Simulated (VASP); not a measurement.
# AlNi: convergence, surface energy

AlNi, slab, 24 atoms in the cell. PBE; PAW potentials Ni, Al (PBE set). VASP 6.6.1.

Wanted: surface energy, atoms not relaxed within 0.02 J/m²; face levels within 0.04 eV.

Crystal: AlNi, Pm-3m; Face: (2 1 1); Starting cell: bulk cell relaxed first with the same functional.

Face levels: vacuum level at each face, counted from the Fermi level.

The series start from vacuum (Å): 12; k spacing (1/Å): 0.25; Smearing SIGMA (eV): 0.1; Cutoff ENCUT (eV): 350; SCF threshold EDIFF (eV): 1e-6; PREC: Accurate; LREAL: .FALSE.; ALGO: Normal; atomic planes: 7. Each series keeps the choices made before it, and each single choice may use up half of a tolerance. Times cover all steps of a run.

## Vacuum (Å)

| Vacuum (Å) | Surface energy, atoms not relaxed (J/m²) | Face levels, largest deviation (eV) | Time (s) |
|---|---|---|---|
| 5 | 2.037 | 0.087 | 62 |
| 7 | 2.062 | 0.017 | 74 |
| 9 | 2.064 | 0.006 | 88 |
| 12 | 2.064 | 0.001 | 111 |
| 15 | 2.063 | 0.002 | 125 |
| 20 (reference) | 2.063 | 0.000 | 176 |

Chosen: 7, the loosest value from which every tighter one stays within half of the tolerance.

## k spacing (1/Å)

| k spacing (1/Å) | Surface energy, atoms not relaxed (J/m²) | Face levels, largest deviation (eV) | Time (s) |
|---|---|---|---|
| 0.6 | 2.097 | 0.073 | 19 |
| 0.45 | 2.083 | 0.041 | 27 |
| 0.35 | 2.014 | 0.024 | 34 |
| 0.25 | 2.062 | 0.023 | 74 |
| 0.2 | 2.049 | 0.022 | 95 |
| 0.15 | 2.042 | 0.017 | 128 |
| 0.12 (reference) | 2.043 | 0.000 | 182 |

Chosen: 0.15.

## Smearing SIGMA (eV)

| Smearing SIGMA (eV) | Surface energy, atoms not relaxed (J/m²) | Face levels, largest deviation (eV) | Time (s) |
|---|---|---|---|
| 0.4 | 2.042 | 0.013 | 128 |
| 0.3 | 2.043 | 0.014 | 128 |
| 0.2 | 2.042 | 0.012 | 128 |
| 0.1 | 2.042 | 0.007 | 128 |
| 0.05 (reference) | 2.042 | 0.000 | 129 |

Chosen: 0.4.

These runs use the 9 × 11 × 1 mesh.

## Cutoff ENCUT (eV)

| Cutoff ENCUT (eV) | Surface energy, atoms not relaxed (J/m²) | Face levels, largest deviation (eV) | Time (s) |
|---|---|---|---|
| 220 | 2.027 | 0.003 | 55 |
| 270 | 2.037 | 0.001 | 88 |
| 310 | 2.041 | 0.002 | 110 |
| 350 | 2.042 | 0.001 | 128 |
| 400 | 2.042 | 0.000 | 153 |
| 490 (reference) | 2.042 | 0.000 | 201 |

Chosen: 270.

## SCF threshold EDIFF (eV)

| SCF threshold EDIFF (eV) | Surface energy, atoms not relaxed (J/m²) | Face levels, largest deviation (eV) | Time (s) |
|---|---|---|---|
| 0.001 | 2.037 | 0.003 | 63 |
| 0.0001 | 2.037 | 0.001 | 78 |
| 1e-5 | 2.037 | 0.000 | 86 |
| 1e-6 | 2.037 | 0.000 | 88 |
| 1e-7 (reference) | 2.037 | 0.000 | 93 |

Chosen: 0.001.

## PREC

| PREC | Surface energy, atoms not relaxed (J/m²) | Face levels, largest deviation (eV) | Time (s) |
|---|---|---|---|
| Accurate | 2.037 | 0.000 | 63 |
| Normal | 2.037 | 0.006 | 39 |

Chosen: Normal, the fastest of those that stay within half of the tolerance.

## LREAL

| LREAL | Surface energy, atoms not relaxed (J/m²) | Face levels, largest deviation (eV) | Time (s) |
|---|---|---|---|
| .FALSE. | 2.037 | 0.000 | 39 |
| Auto | 19.463 | 0.000 | 47 |

Chosen: .FALSE.; no other choice that stays within half of the tolerance saves 30 % of the time.

## ALGO

| ALGO | Surface energy, atoms not relaxed (J/m²) | Face levels, largest deviation (eV) | Time (s) |
|---|---|---|---|
| Normal | 2.037 | 0.000 | 39 |
| Fast | 2.037 | 0.009 | 38 |
| All | 2.037 | 0.016 | 50 |

Chosen: Normal.

## Atomic planes

| Atomic planes | Surface energy, atoms not relaxed (J/m²) | Face levels, largest deviation (eV) | Time (s) |
|---|---|---|---|
| 4 | 1.971 | 0.094 | 24 |
| 7 | 2.037 | 0.071 | 39 |
| 9 | 2.041 | 0.051 | 58 |
| 12 (reference) | 2.037 | 0.000 | 114 |

Chosen: 12; the next looser run is off by more than half of the tolerance, so convergence isn't shown beyond this value.

A joint check of all choices isn't shown.

## The input

INCAR.step1:
```
SYSTEM = AlNi
PREC     = Normal         ! precision mode
ENCUT    = 270            ! plane-wave cutoff, eV
EDIFF    = 0.001          ! SCF threshold, eV
ISMEAR   = 1              ! smearing method
SIGMA    = 0.4            ! smearing width, eV
LREAL    = .FALSE.        ! projectors in reciprocal space
LASPH    = .TRUE.         ! aspherical terms in the spheres
ALGO     = Normal         ! electronic algorithm
NELM     = 120            ! most SCF steps
LWAVE    = .FALSE.        ! write WAVECAR
LCHARG   = .FALSE.        ! write CHGCAR
GGA      = PE             ! functional
KPAR     = 8            
ISPIN    = 2              ! spin polarisation
MAGMOM   = 1 0            ! initial moments
LMAXMIX  = 4              ! l up to which the mixer works
LORBIT   = 11             ! projections on sites
```

INCAR.step2, as INCAR.step1 but for:
```
- MAGMOM = 1 0
+ MAGMOM = 1 1 1 1 1 1 1 1 1 1 1 1 0 0 0 0 0 0 0 0 0 0 0 0
+ LVHAR = .TRUE.
+ LVACPOTAV = .TRUE.
+ LDIPOL = .TRUE.
+ IDIPOL = 3
+ DIPOL = 0.5 0.5 0.5
```

KPOINTS.step1:
```
Automatic mesh
0
Gamma
  9 11 45
  0 0 0
```

KPOINTS.step2:
```
Automatic mesh
0
Gamma
  9 11 1
  0 0 0
```

POSCAR.step1:
```
AlNi
1.0
    5.0077418080      0.0000000000      0.0000000000
    0.0000000000      4.0888040644      0.0000000000
   -1.6692472693      2.0444020322      1.1803360636
Ni Al
1 1
Direct
    0.5000000000      0.0000000000      0.0000000000
    0.0000000000      0.0000000000      0.0000000000
```

POSCAR.step2:
```
AlNi
1.0
    5.0077418080      0.0000000000      0.0000000000
    0.0000000000      4.0888040644      0.0000000000
    0.0000000000      0.0000000000     19.9836966997
Ni Al
12 12
Direct
    0.3333333333      0.2500000000      0.1751427703
    0.0000000000      0.7500000000      0.2342077211
    0.6666666667      0.2500000000      0.2932726720
    0.3333333334      0.7500000000      0.3523376228
    0.0000000000      0.2500000000      0.4114025737
    0.6666666667      0.7500000000      0.4704675246
    0.3333333334      0.2500000000      0.5295324754
    0.0000000001      0.7500000000      0.5885974263
    0.6666666667      0.2500000000      0.6476623772
    0.3333333334      0.7500000000      0.7067273280
    0.0000000001      0.2500000000      0.7657922789
    0.6666666667      0.7500000000      0.8248572297
    0.8333333333      0.2500000000      0.1751427703
    0.5000000000      0.7500000000      0.2342077211
    0.1666666667      0.2500000000      0.2932726720
    0.8333333334      0.7500000000      0.3523376228
    0.5000000000      0.2500000000      0.4114025737
    0.1666666667      0.7500000000      0.4704675246
    0.8333333334      0.2500000000      0.5295324754
    0.5000000001      0.7500000000      0.5885974263
    0.1666666667      0.2500000000      0.6476623772
    0.8333333334      0.7500000000      0.7067273280
    0.5000000001      0.2500000000      0.7657922789
    0.1666666667      0.7500000000      0.8248572297
```

Commands (each step's output is kept before the next begins):
```
cat potpaw_PBE.64/Ni/POTCAR potpaw_PBE.64/Al/POTCAR > POTCAR
cp INCAR.step1 INCAR
cp KPOINTS.step1 KPOINTS
cp POSCAR.step1 POSCAR
mpirun -np 8 vasp_std > vasp.out
rm WAVECAR CHG
cp INCAR.step2 INCAR
cp KPOINTS.step2 KPOINTS
cp POSCAR.step2 POSCAR
mpirun -np 8 vasp_std > vasp.out
```

Limits: The program found no field-free region and charge left in the vacuum, so the vacuum level is rough; the atoms keep their starting positions, so the number serves for convergence, not as the relaxed result; with LREAL = Auto it is the small bulk cell that breaks, not the slab.

The chosen input took VASP 6.6.1 114 s on 8 cores (Intel Xeon 6975P-C (Granite Rapids)), a shared host.

## An input that fails: too few electronic steps

The electronic loop stops at its limit of 8 steps.

Changes against the starting input:
```
(step 2)
- NELM = 120
+ NELM = 8
```
